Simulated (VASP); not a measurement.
# YRh2 (Fd-3m) in VASP: a series of runs

YRh2 is run at these levels: r2SCAN; tasks: single point.

Program: VASP 6.6.1. These are calculated values, not measurements. Logs are shortened: lines on timing, memory, paths and dates and some standing lists are left out, and cuts for length are marked.

### Step 1. The cell of the first run

The structure is cubic, space group Fd-3m (No. 227). Conventional cell: a = 7.572 Å, b = 7.572 Å, c = 7.572 Å, α = 90.00°, β = 90.00°, γ = 90.00°. Within 4.1 Å of Y (site symmetry -43m) lie 12 Rh at 3.14 Å and 4 Y at 3.28 Å. Rh (site symmetry -3m) has 6 Rh at 2.68 Å and 6 Y at 3.14 Å within 3.5 Å.

### Step 2. Single point, r2SCAN (18.09 Å³/atom)

Contents of POSCAR:

```
YRh2
1.0
    0.0000000000      3.7862482373      3.7862482373
    3.7862482373      0.0000000000      3.7862482373
    3.7862482373      3.7862482373      0.0000000000
Y Rh
2 4
Direct
    0.5000000000      0.5000000000      0.5000000000
    0.7500000000      0.7500000000      0.7500000000
    0.1250000000      0.1250000000      0.1250000000
    0.6250000000      0.1250000000      0.1250000000
    0.1250000000      0.1250000000      0.6250000000
    0.1250000000      0.6250000000      0.1250000000
```

Contents of INCAR.step1:

```
SYSTEM = YRh2
PREC = Accurate
ENCUT = 520
ISMEAR = 0
SIGMA = 0.1
LREAL = .False.
LASPH = .True.
NELM = 60
NBANDS = 50
GGA = PE
ALGO = Normal
EDIFF = 1E-4
LWAVE = .True.
LCHARG = .False.
```

Contents of INCAR.step2:

```
SYSTEM = YRh2
PREC = Accurate
ENCUT = 520
EDIFF = 1E-6
ISMEAR = 0
SIGMA = 0.1
LREAL = .False.
LASPH = .True.
NELM = 60
ALGO = Normal
ISIF = 2
LWAVE = .False.
LCHARG = .False.
METAGGA = R2SCAN
LMIXTAU = .True.
NBANDS = 50
ISTART = 1
```

Contents of KPOINTS:

```
Automatic mesh
0
Gamma
  8 8 8
  0 0 0
```

Potentials or basis: VASP PAW PBE potentials, release 64 (Y_sv, Rh_pv).

Command:

```console
> cat potpaw_PBE.64/Y_sv/POTCAR potpaw_PBE.64/Rh_pv/POTCAR > POTCAR
> cp INCAR.step1 INCAR
> mpirun -np 1 vasp_std > vasp.out
> cp INCAR.step2 INCAR
> mpirun -np 1 vasp_std > vasp.out
```

OUTCAR:

```text
SYSTEM = YRh2
   PREC = Accurate
   ENCUT = 520
   EDIFF = 1E-6
   ISMEAR = 0
   LREAL = .False.
   LASPH = .True.
   NELM = 60
   ISIF = 2
   METAGGA = R2SCAN
   ISTART = 1

 ion  position               nearest neighbor table
   1  0.500  0.500  0.500-   3 3.14   5 3.14   6 3.14   3 3.14   4 3.14   5 3.14   3 3.14   4 3.14
                             6 3.14   4 3.14   5 3.14   6 3.14   2 3.28   2 3.28   2 3.28   2 3.28
   2  0.750  0.750  0.750-   4 3.14   5 3.14   6 3.14   3 3.14   4 3.14   6 3.14   3 3.14   4 3.14
                             5 3.14   3 3.14   5 3.14   6 3.14   1 3.28   1 3.28   1 3.28   1 3.28
   3  0.125  0.125  0.125-   4 2.68   5 2.68   6 2.68   5 2.68   6 2.68   4 2.68   1 3.14   2 3.14
                             1 3.14   2 3.14   1 3.14   2 3.14
   4  0.625  0.125  0.125-   3 2.68   5 2.68   6 2.68   3 2.68   5 2.68   6 2.68   2 3.14   1 3.14
                             1 3.14   2 3.14   2 3.14   1 3.14
   5  0.125  0.125  0.625-   3 2.68   3 2.68   4 2.68   6 2.68   6 2.68   4 2.68   1 3.14   2 3.14
                             1 3.14   2 3.14   1 3.14   2 3.14
   6  0.125  0.625  0.125-   3 2.68   5 2.68   3 2.68   4 2.68   5 2.68   4 2.68   2 3.14   1 3.14
                             2 3.14   2 3.14   1 3.14   1 3.14

  LATTYP: Found a face centered cubic cell.
 ALAT       =     7.5724964746

  Lattice vectors:

 A1 = (   0.0000000000,   3.7862482373,   3.7862482373)
 A2 = (   3.7862482373,   0.0000000000,   3.7862482373)
 A3 = (   3.7862482373,   3.7862482373,   0.0000000000)

Analysis of symmetry for initial positions (statically):
=====================================================================
 Subroutine PRICEL returns:
 Original cell was already a primitive cell.

 Routine SETGRP: Setting up the symmetry group for a
 face centered cubic supercell.

 Subroutine GETGRP returns: Found 48 space group operations
 (whereof 24 operations were pure point group operations)
 out of a pool of 48 trial point group operations.

The static configuration has the point symmetry T_d .
 The point group associated with its full space group is O_h .

Analysis of symmetry for dynamics (positions and initial velocities):
=====================================================================
 Subroutine PRICEL returns:
 Original cell was already a primitive cell.

 Routine SETGRP: Setting up the symmetry group for a
 face centered cubic supercell.

 Subroutine GETGRP returns: Found 48 space group operations
 (whereof 24 operations were pure point group operations)
 out of a pool of 48 trial point group operations.

The dynamic configuration has the point symmetry T_d .
 The point group associated with its full space group is O_h .

 Subroutine INISYM returns: Found 48 space group operations
 (whereof 24 operations are pure point group operations),
 and found     1 'primitive' translations

----------------------------------------------------------------------------------------

                                     Primitive cell

  volume of cell :     108.5569

  direct lattice vectors                    reciprocal lattice vectors
     0.000000000  3.786248237  3.786248237    -0.132056846  0.132056846  0.132056846
     3.786248237  0.000000000  3.786248237     0.132056846 -0.132056846  0.132056846
     3.786248237  3.786248237  0.000000000     0.132056846  0.132056846 -0.132056846

  length of vectors
     5.354563608  5.354563608  5.354563608     0.228729167  0.228729167  0.228729167

  position of ions in fractional coordinates (direct lattice)
     0.500000000  0.500000000  0.500000000
     0.750000000  0.750000000  0.750000000
     0.125000000  0.125000000  0.125000000
     0.625000000  0.125000000  0.125000000
     0.125000000  0.125000000  0.625000000
     0.125000000  0.625000000  0.125000000

  ion indices of the primitive-cell ions
   primitive index   ion index
                 1           1
                 2           2
                 3           3
                 4           4
                 5           5
                 6           6

----------------------------------------------------------------------------------------

 KPOINTS: Automatic mesh

Automatic generation of k-mesh.
 Grid dimensions read from file:
 generate k-points for:    8    8    8

 Generating k-lattice:

  Cartesian coordinates                     Fractional coordinates (reciprocal lattice)
    -0.016507106  0.016507106  0.016507106     0.125000000  0.000000000  0.000000000
     0.016507106 -0.016507106  0.016507106     0.000000000  0.125000000  0.000000000
     0.016507106  0.016507106 -0.016507106     0.000000000  0.000000000  0.125000000

  Length of vectors
     0.028591146  0.028591146  0.028591146

  Shift w.r.t. Gamma in fractional coordinates (k-lattice)
     0.000000000  0.000000000  0.000000000

 Subroutine IBZKPT returns following result:
 ===========================================

 Found     29 irreducible k-points:

 Following reciprocal coordinates:
            Coordinates               Weight
  0.000000  0.000000  0.000000      1.000000
  0.125000  0.000000  0.000000      8.000000
  0.250000  0.000000  0.000000      8.000000
  0.375000  0.000000  0.000000      8.000000
  0.500000  0.000000  0.000000      4.000000
  0.125000  0.125000  0.000000      6.000000
[... 16 lines left out ...]
  0.500000  0.250000  0.125000     48.000000
 -0.375000  0.250000  0.125000     24.000000
 [... further k-points ...]
   k-points           NKPTS =     29   k-points in BZ     NKDIM =     29   number of bands    NBANDS=     50
   number of dos      NEDOS =    301   number of ions     NIONS =      6
   total plane-waves  NPLWV =  64000
   dimension x,y,z NGX =    40 NGY =   40 NGZ =   40
   dimension x,y,z NGXF=    80 NGYF=   80 NGZF=   80
   ions per type =               2   4
   NGX,Y,Z   is equivalent  to a cutoff of  12.42, 12.42, 12.42 a.u.
   NGXF,Y,Z  is equivalent  to a cutoff of  24.84, 24.84, 24.84 a.u.
 SYSTEM =  YRh2
   PREC   = accura    normal or accurate (medium, high low for compatibility)
   ISTART =      1    job   : 0-new  1-cont  2-samecut
   ICHARG =      0    charge: 1-file 2-atom 10-const
   ISPIN  =      1    spin polarized calculation?
   LNONCOLLINEAR =      F non collinear calculations
   LSORBIT =      F    spin-orbit coupling
   LASPH  =      T    aspherical Exc in radial PAW
   ENCUT  =  520.0 eV  38.22 Ry    6.18 a.u.   9.96  9.96  9.96*2*pi/ulx,y,z
   NELM   =     60;   NELMIN=  2; NELMDL=  0     # of ELM steps
   EDIFF  = 0.1E-05   stopping-criterion for ELM
   LREAL  =      F    real-space projection
   EDIFFG = 0.1E-04   stopping-criterion for IOM
   NSW    =      0    number of steps for IOM
   IBRION =     -1    ionic relax: 0-MD 1-quasi-New 2-CG
   NFREE  =      0    steps in history (QN), initial steepest desc. (CG)
   ISIF   =      2    stress and relaxation
   ISYM   =      2    0-nonsym 1-usesym 2-fastsym
   POTIM  = 0.5000    time-step for ionic-motion
   TEBEG  =    0.0;   TEEND  =   0.0 temperature during run
   PSTRESS=    0.0 pullay stress
   NELECT =      82.0000    total number of electrons
   NUPDOWN=      -1.0000    fix difference up-down
   EMIN   =  10.00;   EMAX   =-10.00  energy-range for DOS
   EFERMI =   0.00;   METHOD = LEGACY
   ISMEAR =     0;   SIGMA  =   0.10  broadening in eV -4-tet -1-fermi 0-gaus
   EFERMI_NEDOS =   21; number of points for ismear=-14 and -15
   IALGO  =     38    algorithm
   IMIX   =      4    mixing-type and parameters
     AMIX     =   0.40;   BMIX     =  1.00
     AMIX_MAG =   1.60;   BMIX_MAG =  1.00
  volume/ion in A,a.u.               =      18.09       122.10
  Fermi-wavevector in a.u.,A,eV,Ry     =   1.490941  2.817469 30.244447  2.222904
  Thomas-Fermi vector in A             =   2.603659
   LORBIT       =      0    0 simple, 1 ext, 2 COOP (PROOUT), +10 PAW based schemes
   METAGGA = R2SCAN    functional components
   LHFCALC =     F    Hartree Fock is set to
   AEXX    =    0.0000 exact exchange contribution
   IVDW    =     0    specifies the selected vdW correction
   LEPSILON=     F    determine dielectric tensor
   LRPA    =     F    only Hartree local field effects (RPA)
 non-spin polarized calculation
 Gauss-broadening in eV      SIGMA  =   0.10
  energy-cutoff  :      520.00
  volume of cell :      108.56
 maximum number of plane-waves:      2954
   NGX = 19   NGY = 19   NGZ = 19

 number of electron      82.0000030 magnetization

 Free energy of the ion-electron system (eV)
  ---------------------------------------------------
  ext. energy  EPLUGINS =         0.00000000
  ---------------------------------------------------
  free energy    TOTEN  =      -141.82243498 eV

  energy without entropy =     -141.81173861  energy(sigma->0) =     -141.81708680

 E-fermi :   7.8040     XC(G=0): -13.1132

 val. band max:        7.7749055278   @ k =   0.2500   0.2500   0.0000
 cond. band min:       7.8552592277   @ k =   0.1250   0.1250   0.0000
 fundamental gap:      0.0803536999
 Fermi energy:         7.8040439140

 k-point     1 :       0.0000    0.0000    0.0000
  band No.  band energies     occupation
      1     -40.2294      2.00000
      2     -39.8484      2.00000
      3     -39.8484      2.00000
      4     -39.8484      2.00000
      5     -39.7173      2.00000
      6     -39.7173      2.00000
[... 42 lines left out ...]
     49      10.4247      0.00000
     50      10.4247      0.00000

 k-point     2 :       0.1250    0.0000    0.0000
  band No.  band energies     occupation
      1     -40.2129      2.00000
      2     -39.8453      2.00000
      3     -39.8410      2.00000
      4     -39.8410      2.00000
      5     -39.7134      2.00000
      6     -39.7134      2.00000
[... 42 lines left out ...]
     49      10.3391      0.00000
     50      11.2080      0.00000

 k-point     3 :       0.2500    0.0000    0.0000
  band No.  band energies     occupation
      1     -40.1702      2.00000
      2     -39.8336      2.00000
      3     -39.8232      2.00000
      4     -39.8232      2.00000
      5     -39.6991      2.00000
      6     -39.6991      2.00000
[... 1102 lines left out ...]
     49      10.5808      0.00000
     50      12.0188      0.00000

 k-point    24 :      -0.3750    0.2500    0.1250
  band No.  band energies     occupation
      1     -40.0562      2.00000
      2     -39.8574      2.00000
      3     -39.7677      2.00000
      4     -39.7597      2.00000
      5     -39.6975      2.00000
      6     -39.6414      2.00000
[... 42 lines left out ...]
     49      11.0139      0.00000
     50      11.3794      0.00000

 [... further k-points ...]

------------------------ aborting loop because EDIFF is reached ----------------------------------------

  FORCE on cell =-STRESS in cart. coord.  units (eV):
  Direction    XX          YY          ZZ          XY          YZ          ZX
  --------------------------------------------------------------------------------------
  -------------------------------------------------------------------------------------
  Total       -2.8494553     -2.8494553     -2.8494553      0.0000000      0.0000000      0.0000000
  in kB      -42.0547618    -42.0547618    -42.0547618      0.0000000      0.0000000      0.0000000
  external PRESSURE =     -42.0547618 kB  Pullay stress =       0.0000000 kB

 VOLUME and BASIS-vectors are now :
 -----------------------------------------------------------------------------
  energy-cutoff  :      520.00
  volume of cell :      108.56
      direct lattice vectors                 reciprocal lattice vectors
     0.000000000  3.786248237  3.786248237    -0.132056846  0.132056846  0.132056846
     3.786248237  0.000000000  3.786248237     0.132056846 -0.132056846  0.132056846
     3.786248237  3.786248237  0.000000000     0.132056846  0.132056846 -0.132056846

 POSITION                                       TOTAL-FORCE (eV/Angst)
 -----------------------------------------------------------------------------------
      3.78625      3.78625      3.78625         0.000000      0.000000      0.000000
      5.67937      5.67937      5.67937        -0.000000     -0.000000     -0.000000
      0.94656      0.94656      0.94656         0.000000     -0.000000      0.000000
      0.94656      2.83969      2.83969         0.000000     -0.000000      0.000000
      2.83969      2.83969      0.94656         0.000000     -0.000000      0.000000
      2.83969      0.94656      2.83969         0.000000     -0.000000      0.000000
 -----------------------------------------------------------------------------------
    total drift:                                0.000000     -0.000000      0.000000

  FREE ENERGIE OF THE ION-ELECTRON SYSTEM (eV)
  ---------------------------------------------------
  free  energy   TOTEN  =      -141.8224349849 eV

  energy  without entropy=     -141.8117386142  energy(sigma->0) =     -141.81708680
```

Wall time 10 min (1 thread of Intel Xeon Platinum 8488C (Sapphire Rapids), shared host); peak memory 0.35 GiB.

What came out:

```
Free energy            : -141.8224 eV
Pressure               : -4.2 GPa
Band gap on the k mesh : zero (bands 41 and 42 overlap by 1.07 eV)
```

Caveat: the cell stands under tension; the PAW data sets were made with another functional, which shifts forces and pressure a little.

(Continued in part 2 of 2.)

The gap in the log of VASP goes by the Fermi energy; the results here count the filled bands.